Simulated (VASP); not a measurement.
## Native point defects of InSe

Aim: formation energies of the vacancies and antisites of InSe, in the two limits of its composition. The start is a cell from a database of measured crystal structures.

Program: VASP 6.6.1. Level of theory: PBEsol; plane waves and PAW (In, Se), in the first sound run; inputs show where later runs differ. Results are calculated unless marked as measured.

The database entry behind the starting cell differs from later determinations by our own check (c about 1.7 % long), so it need not match the best structure at ambient conditions.

### Step 1. The host crystal

The structure is hexagonal, space group P6_3/mmc (No. 194). Conventional cell: a = 4.050 Å, b = 4.050 Å, c = 16.930 Å, α = 90.00°, β = 90.00°, γ = 120.00°. In has 3 Se at 2.52 Å nearest. Nearest to Se lie 3 In at 2.52 Å. Farther neighbours and most contacts between anions are not listed.

Coordinates:

```cif
data_structure
_symmetry_space_group_name_H-M 'P 1'
_symmetry_Int_Tables_number 1
_cell_length_a 4.0500
_cell_length_b 4.0500
_cell_length_c 16.9300
_cell_angle_alpha 90.000
_cell_angle_beta 90.000
_cell_angle_gamma 120.000
_cell_volume 240.49
loop_
_atom_site_label
_atom_site_type_symbol
_atom_site_fract_x
_atom_site_fract_y
_atom_site_fract_z
_atom_site_occupancy
In1 In 0.66667 0.33333 0.84300 1
In2 In 0.33333 0.66667 0.34300 1
In3 In 0.66667 0.33333 0.65700 1
In4 In 0.33333 0.66667 0.15700 1
Se5 Se 0.66667 0.33333 0.39800 1
Se6 Se 0.33333 0.66667 0.89800 1
Se7 Se 0.66667 0.33333 0.10200 1
Se8 Se 0.33333 0.66667 0.60200 1
```

### Step 2. The host at zero pressure

First cell and atoms are relaxed at a raised cutoff, so that later runs start from this functional's own cell.

INCAR

```
SYSTEM = InSe
PREC = Accurate
ENCUT = 350
EDIFF = 1E-06
NELM = 120
ISMEAR = 0
SIGMA = 0.05
LREAL = .FALSE.
ALGO = Normal
GGA = PS
NBANDS = 26
LORBIT = 11
LWAVE = .FALSE.
LCHARG = .FALSE.
KPAR = 4
NCORE = 2
IBRION = 2
NSW = 40
ISIF = 3
EDIFFG = -0.02
POTIM = 0.4
```

POSCAR

```
InSe
1.0
    4.0500000000      0.0000000000      0.0000000000
   -2.0250000000      3.5074028853      0.0000000000
    0.0000000000      0.0000000000     16.9300000000
In Se
4 4
Direct
    0.6666666667      0.3333333333      0.8430000000
    0.3333333333      0.6666666667      0.3430000000
    0.6666666667      0.3333333333      0.6570000000
    0.3333333333      0.6666666667      0.1570000000
    0.6666666667      0.3333333333      0.3980000000
    0.3333333333      0.6666666667      0.8980000000
    0.6666666667      0.3333333333      0.1020000000
    0.3333333333      0.6666666667      0.6020000000
```

KPOINTS

```
Automatic mesh
0
Gamma
5 5 2
0 0 0
```

The projector-augmented-wave data sets are In and Se (PBE family, release 64).

The run is started by

```
mpirun -np 8 vasp_std
```

The log of the run:

```text
[banner, memory and clock lines left out]
running    8 mpi-ranks, on    1 nodes
 distrk:  each k-point on    2 cores,    4 groups
 distr:  one band on    2 cores,    1 groups

 POSCAR found type information on POSCAR InSe
 POSCAR found :  2 types and       8 ions
|                                                                             |
|               ----> ADVICE to this user running VASP <----                  |
|                                                                             |
|     You enforced a specific xc type in the INCAR file but a different       |
|     [... a line on the potential file left out ...]
|     I HOPE YOU KNOW WHAT YOU ARE DOING!                                     |
|                                                                             |

 LDA part: xc-table for (Slater+PW92), standard interpolation
 POSCAR, INCAR and KPOINTS ok, starting setup
 FFT: planning ... GRIDC
 FFT: planning ... GRID_SOFT
 FFT: planning ... GRID
 WAVECAR not read
 entering main loop
       N       E                     dE             d eps       ncg     rms          rms(c)
DAV:   1     0.154327909932E+03    0.15433E+03   -0.10451E+04   520   0.803E+02
DAV:   2    -0.152227555768E+02   -0.16955E+03   -0.16372E+03   690   0.153E+02
DAV:   3    -0.300971064190E+02   -0.14874E+02   -0.14796E+02   664   0.513E+01
DAV:   4    -0.303240026891E+02   -0.22690E+00   -0.22656E+00   664   0.723E+00
DAV:   5    -0.303275434698E+02   -0.35408E-02   -0.35374E-02   686   0.863E-01    0.113E+01
DAV:   6    -0.294028864219E+02    0.92466E+00   -0.11807E+00   588   0.380E+00    0.679E+00
DAV:   7    -0.291550870513E+02    0.24780E+00   -0.85685E-01   624   0.315E+00    0.112E+00
DAV:   8    -0.291379070044E+02    0.17180E-01   -0.93879E-02   638   0.123E+00    0.567E-01
DAV:   9    -0.291389437577E+02   -0.10368E-02   -0.11444E-02   614   0.448E-01    0.114E-01
DAV:  10    -0.291387536086E+02    0.19015E-03   -0.10080E-03   624   0.124E-01    0.761E-02
DAV:  11    -0.291388565516E+02   -0.10294E-03   -0.24303E-04   606   0.655E-02    0.176E-02
DAV:  12    -0.291388566992E+02   -0.14756E-06   -0.19251E-05   662   0.170E-02    0.640E-03
DAV:  13    -0.291388591812E+02   -0.24820E-05   -0.46955E-06   584   0.911E-03    0.669E-03
DAV:  14    -0.291388594836E+02   -0.30244E-06   -0.55908E-07   408   0.317E-03
   1 F= -.29138859E+02 E0= -.29137896E+02  d E =-.291389E+02
 curvature:   0.00 expect dE= 0.000E+00 dE for cont linesearch  0.000E+00
 trial: gam= 0.00000 g(F)=  0.204E+01 g(S)=  0.203E+01 ort = 0.000E+00 (trialstep = 0.100E+01)
 search vector abs. value=  0.407E+01
 bond charge predicted
       N       E                     dE             d eps       ncg     rms          rms(c)
DAV:   1    -0.320792015229E+02   -0.29403E+01   -0.78357E+01   536   0.359E+01    0.780E+00
DAV:   2    -0.307395262144E+02    0.13397E+01   -0.55991E+00   582   0.105E+01    0.371E+00
DAV:   3    -0.304930406964E+02    0.24649E+00   -0.14279E+00   542   0.412E+00    0.166E+00
DAV:   4    -0.304471818397E+02    0.45859E-01   -0.56216E-02   592   0.114E+00    0.850E-01
DAV:   5    -0.304340007118E+02    0.13181E-01   -0.33011E-02   546   0.711E-01    0.324E-01
DAV:   6    -0.304344241085E+02   -0.42340E-03   -0.23284E-03   588   0.193E-01    0.167E-01
DAV:   7    -0.304346823621E+02   -0.25825E-03   -0.83227E-04   562   0.118E-01    0.647E-02
DAV:   8    -0.304347324141E+02   -0.50052E-04   -0.95665E-05   580   0.387E-02    0.153E-02
DAV:   9    -0.304347512749E+02   -0.18861E-04   -0.15560E-05   560   0.174E-02    0.502E-03
DAV:  10    -0.304347537165E+02   -0.24416E-05   -0.46045E-06   572   0.881E-03    0.192E-03
DAV:  11    -0.304347541697E+02   -0.45320E-06   -0.63094E-07   386   0.329E-03
   2 F= -.30434754E+02 E0= -.30434754E+02  d E =-.129589E+01
[... from here on, the cycles between the ionic steps are left out ...]
   3 F= -.30550171E+02 E0= -.30550171E+02  d E =-.141131E+01
   4 F= -.30818367E+02 E0= -.30818367E+02  d E =-.268196E+00
   5 F= -.30925275E+02 E0= -.30925270E+02  d E =-.375105E+00
   6 F= -.31007757E+02 E0= -.31007206E+02  d E =-.824812E-01
   7 F= -.31030564E+02 E0= -.31030564E+02  d E =-.105288E+00
   8 F= -.31034794E+02 E0= -.31034793E+02  d E =-.109519E+00
   9 F= -.31068878E+02 E0= -.31068878E+02  d E =-.340838E-01
  10 F= -.31071033E+02 E0= -.31071033E+02  d E =-.362393E-01
  11 F= -.31071023E+02 E0= -.31071023E+02  d E =-.362292E-01
 curvature:  -0.84 expect dE=-0.469E-03 dE for cont linesearch -0.940E-05
 ZBRENT: accuracy reached
 trial: gam=-0.03929 g(F)=  0.298E-03 g(S)=  0.259E-03 ort = 0.123E-02 (trialstep = 0.113E+01)
 search vector abs. value=  0.668E-03
 bond charge predicted
       N       E                     dE             d eps       ncg     rms          rms(c)
DAV:   1    -0.310715510493E+02   -0.52707E-03   -0.22040E-02   524   0.593E-01    0.977E-02
DAV:   2    -0.310713743523E+02    0.17670E-03   -0.70109E-04   600   0.117E-01    0.403E-02
DAV:   3    -0.310712860163E+02    0.88336E-04   -0.11143E-04   660   0.442E-02    0.183E-02
DAV:   4    -0.310712670428E+02    0.18974E-04   -0.48617E-05   632   0.296E-02    0.501E-03
DAV:   5    -0.310712673215E+02   -0.27876E-06   -0.46270E-06   518   0.840E-03
  12 F= -.31071267E+02 E0= -.31071267E+02  d E =-.243984E-03
 trial-energy change:   -0.000244  1 .order   -0.000262   -0.000573    0.000050
 step:   1.0205(harm=  1.0369)  dis= 0.00100  next Energy=   -31.071270 (dE=-0.246E-03)
 reached required accuracy - stopping structural energy minimisation
```

The job ended after 73 s (8 MPI ranks of AMD EPYC 7R43, shared host; peak memory 1.7 GiB; 9.6 min of CPU time).

The logs omit lines about the potential files and the build; timing stands in the text.

OUTCAR, selected parts (step 2):

```text
ion  position               nearest neighbor table
   1  0.667  0.333  0.843-   6 2.52   6 2.52   6 2.52   3 3.15
   2  0.333  0.667  0.343-   5 2.52   5 2.52   5 2.52   4 3.15
   3  0.667  0.333  0.657-   8 2.52   8 2.52   8 2.52   1 3.15
   4  0.333  0.667  0.157-   7 2.52   7 2.52   7 2.52   2 3.15
   5  0.667  0.333  0.398-   2 2.52   2 2.52   2 2.52
   6  0.333  0.667  0.898-   1 2.52   1 2.52   1 2.52
   7  0.667  0.333  0.102-   4 2.52   4 2.52   4 2.52
   8  0.333  0.667  0.602-   3 2.52   3 2.52   3 2.52

  LATTYP: Found a hexagonal cell.
 ALAT       =     4.0500000000
 C/A-ratio  =     4.1802469136

 Subroutine GETGRP returns: Found 24 space group operations
 (whereof 12 operations were pure point group operations)

The static configuration has the point symmetry D_3d.
 The point group associated with its full space group is D_6h.

 Found     10 irreducible k-points:

   k-points           NKPTS =     10   k-points in BZ     NKDIM =     10   number of bands    NBANDS=     26

   dimension x,y,z NGX =    28 NGY =   28 NGZ =  108
   dimension x,y,z NGXF=    56 NGYF=   56 NGZF=  216

   ENCUT  =  350.0 eV  25.72 Ry    5.07 a.u.   6.18  6.18 25.83*2*pi/ulx,y,z

   NELECT =      36.0000    total number of electrons

 k-points in reciprocal lattice and weights: Automatic mesh
   0.00000000  0.00000000  0.00000000       0.020
   0.20000000  0.00000000  0.00000000       0.120
   0.40000000 -0.00000000  0.00000000       0.120
   0.20000000  0.20000000  0.00000000       0.120
   0.40000000  0.20000000  0.00000000       0.120
   0.00000000  0.00000000  0.50000000       0.020
   0.20000000  0.00000000  0.50000000       0.120
   0.40000000 -0.00000000  0.50000000       0.120
   0.20000000  0.20000000  0.50000000       0.120
   0.40000000  0.20000000  0.50000000       0.120

 average (electrostatic) potential at core
       1 -39.6005       2 -39.6005       3 -39.6005       4 -39.6005       5 -55.2880
       6 -55.2880       7 -55.2880       8 -55.2880

 E-fermi :   2.8063

 k-point     1 :       0.0000    0.0000    0.0000
  band No.  band energies     occupation
    ...
     14       1.4695      2.00000
     15       1.4695      2.00000
     16       1.5483      2.00000
     17       1.5483      2.00000
     18       2.6091      2.00000
     19       3.0030      0.00000
     20       4.2490      0.00000
     21       4.6877      0.00000
     22       4.6896      0.00000
     23       6.8404      0.00000
    ...

 k-point     2 :       0.2000    0.0000    0.0000
  band No.  band energies     occupation
    ...
     14       0.9829      2.00000
     15       1.0724      2.00000
     16       1.2025      2.00000
     17       1.6233      2.00000
     18       2.2659      2.00000
     19       4.4582      0.00000
     20       4.7680      0.00000
     21       4.9592      0.00000
     22       5.3369      0.00000
     23       6.3475      0.00000
    ...

 k-point     3 :       0.4000   -0.0000    0.0000
  band No.  band energies     occupation
    ...
     14       0.5325      2.00000
     15       0.6523      2.00000
     16       0.7191      2.00000
     17       0.9914      2.00000
     18       1.4342      2.00000
     19       3.8606      0.00000
     20       4.0240      0.00000
     21       4.5506      0.00000
     22       4.6329      0.00000
     23       5.9930      0.00000
    ...

  Total       -0.0052216     -0.0052216      0.0203610      0.0000000      0.0000000      0.0000000
  in kB       -0.0349838     -0.0349838      0.1364154      0.0000000      0.0000000      0.0000000
  external PRESSURE =       0.0221493 kB  Pullay stress =       0.0000000 kB

  energy-cutoff  :      350.00
  volume of cell :      239.14
      direct lattice vectors                 reciprocal lattice vectors
     4.028603798  0.000000000 -0.000000000     0.248224956  0.143312745 -0.000000000
    -2.014301899  3.488873231  0.000000000    -0.000000000  0.286625490 -0.000000000
    -0.000000000  0.000000000 17.014036001     0.000000000 -0.000000000  0.058775002

 POSITION                                       TOTAL-FORCE (eV/Angst)
 -----------------------------------------------------------------------------------
      2.01430      1.16296     14.14559        -0.000000     -0.000000      0.003675
     -0.00000      2.32592      5.63857         0.000000      0.000000      0.003675
      2.01430      1.16296     11.37546         0.000000     -0.000000     -0.003675
     -0.00000      2.32592      2.86845        -0.000000      0.000000     -0.003675
      2.01430      1.16296      6.92482         0.000000     -0.000000      0.014775
     -0.00000      2.32592     15.43184        -0.000000      0.000000      0.014775
      2.01430      1.16296      1.58220        -0.000000     -0.000000     -0.014775
     -0.00000      2.32592     10.08922        -0.000000      0.000000     -0.014775
 -----------------------------------------------------------------------------------
    total drift:                               -0.000000      0.000000      0.000000

  FREE ENERGIE OF THE ION-ELECTRON SYSTEM (eV)
  ---------------------------------------------------
  free  energy   TOTEN  =       -31.0712673215 eV

  energy  without entropy=      -31.0712673213  energy(sigma->0) =      -31.07126732

 reached required accuracy - stopping structural energy minimisation

 total charge
# of ion       s       p       d       tot
------------------------------------------
    1        1.215   1.280   0.179   2.673
    2        1.215   1.280   0.179   2.673
    3        1.215   1.280   0.179   2.673
    4        1.215   1.280   0.179   2.673
    5        1.476   2.320   0.019   3.816
    6        1.476   2.320   0.019   3.816
    7        1.476   2.320   0.019   3.816
    8        1.476   2.320   0.019   3.816
--------------------------------------------------
tot         10.762  14.402   0.792  25.956

[... 3 further parts left out ...]
```

CONTCAR:

```
InSe
   1.00000000000000
     4.0286037984057437    0.0000000000000000   -0.0000000000000000
    -2.0143018992028718    3.4888732311757664    0.0000000000000000
    -0.0000000000000000    0.0000000000000000   17.0140360012048895
  In              Se
     4     4
Direct
     0.6666666667000030    0.3333333332999970    0.8314070554247408
     0.3333333332999970    0.6666666667000030    0.3314070554247407
     0.6666666667000030    0.3333333332999970    0.6685929445752592
     0.3333333332999970    0.6666666667000030    0.1685929445752593
     0.6666666667000030    0.3333333332999970    0.4070062333672693
     0.3333333332999970    0.6666666667000030    0.9070062333672693
     0.6666666667000030    0.3333333332999970    0.0929937666327307
     0.3333333332999970    0.6666666667000030    0.5929937666327307
```

The gap is read on the k-mesh alone, so it is an upper bound where the band edges lie off the mesh. The PAW data sets were made with PBE, which is usual practice but a small mismatch for other functionals. The data set In keeps the semicore shell frozen, which is cheaper and a little less accurate. The run keeps the 24 symmetry operations of its start, so it cannot find a distortion of lower symmetry.

The steps of the relaxation:

```tsv
step	energy less that of the first step (eV)	largest force (eV/Å)	pressure (GPa)	volume (Å³)
1	0.0000	2.9903	6.62	240.49
2	-1.2959	0.3267	-3.90	276.39
3	-1.4113	0.9333	-2.21	267.18
4	-1.6795	0.5037	-1.50	256.92
5	-1.7864	0.2224	-0.35	246.05
6	-1.8689	0.2855	0.43	240.90
7	-1.8917	0.3675	1.56	234.34
8	-1.8959	0.3451	1.21	236.17
9	-1.9300	0.0605	-0.26	239.79
10	-1.9322	0.0325	0.02	239.10
11	-1.9322	0.0362	0.04	239.04
12	-1.9324	0.0148	0.00	239.14
```

```tsv
conventional cell, symmetrised	before	after	change
a (Å)	4.050	4.029	-0.5 %
b (Å)	4.050	4.029	-0.5 %
c (Å)	16.930	17.014	+0.5 %
volume (Å³/atom)	30.06	29.89	-0.6 %
```

The atoms that moved most (Å, as changes of fractional coordinates times the final cell):

```tsv
atom	dx	dy	dz	length
In2	0.000	0.000	-0.197	0.197
In3	0.000	0.000	0.197	0.197
In4	0.000	0.000	0.197	0.197
In1	0.000	0.000	-0.197	0.197
Se5	0.000	0.000	0.153	0.153
Se6	0.000	0.000	0.153	0.153
Se8	0.000	0.000	-0.153	0.153
Se7	0.000	0.000	-0.153	0.153
```

Final coordinates:

```xyz
8
Lattice="4.0286 0.0000 0.0000 -2.0143 3.4889 0.0000 0.0000 0.0000 17.0140" Properties=species:S:1:pos:R:3 pbc="T T T"
In    2.0143    1.1630   14.1456
In    0.0000    2.3259    5.6386
In    2.0143    1.1630   11.3755
In    0.0000    2.3259    2.8684
Se    2.0143    1.1630    6.9248
Se    0.0000    2.3259   15.4318
Se    2.0143    1.1630    1.5822
Se    0.0000    2.3259   10.0892
```

A gap read on the k-mesh alone can miss the band edges.

Numbers from this step:

```
electronic cycles                               : 100
electrons                                       : 36
free energy (TOTEN)                             : -31.07 eV
Fermi energy                                    : 2.806 eV
labelled metallic, from the levels on this mesh : no
gap on the k-mesh                               : 0.3939 eV
least direct gap on the k-mesh                  : 0.3939 eV
```

The run ended after 12 ionic steps, 1.932 eV below its first step, once forces and stress met EDIFFG = -0.02.

[end of part 1 of 12]

[Lines on the potential files, build, host, timing and source positions are cut from VASP's logs without a mark.]

[Logs are printed without paths, hosts, clocks, repeated set-up lines and the standing remarks that a program may print on its own settings, such as how far it seeks lower states.]

[Hosts, paths, dates, database ids (printed as entryN), source tags and the programs' standing remarks are cut or masked in the printed files.]

[In band tables of VASP the shares of atoms and orbitals are scaled to a sum of 1 inside the atoms' spheres.]

[Runs that stopped without an error message from VASP are left out.]
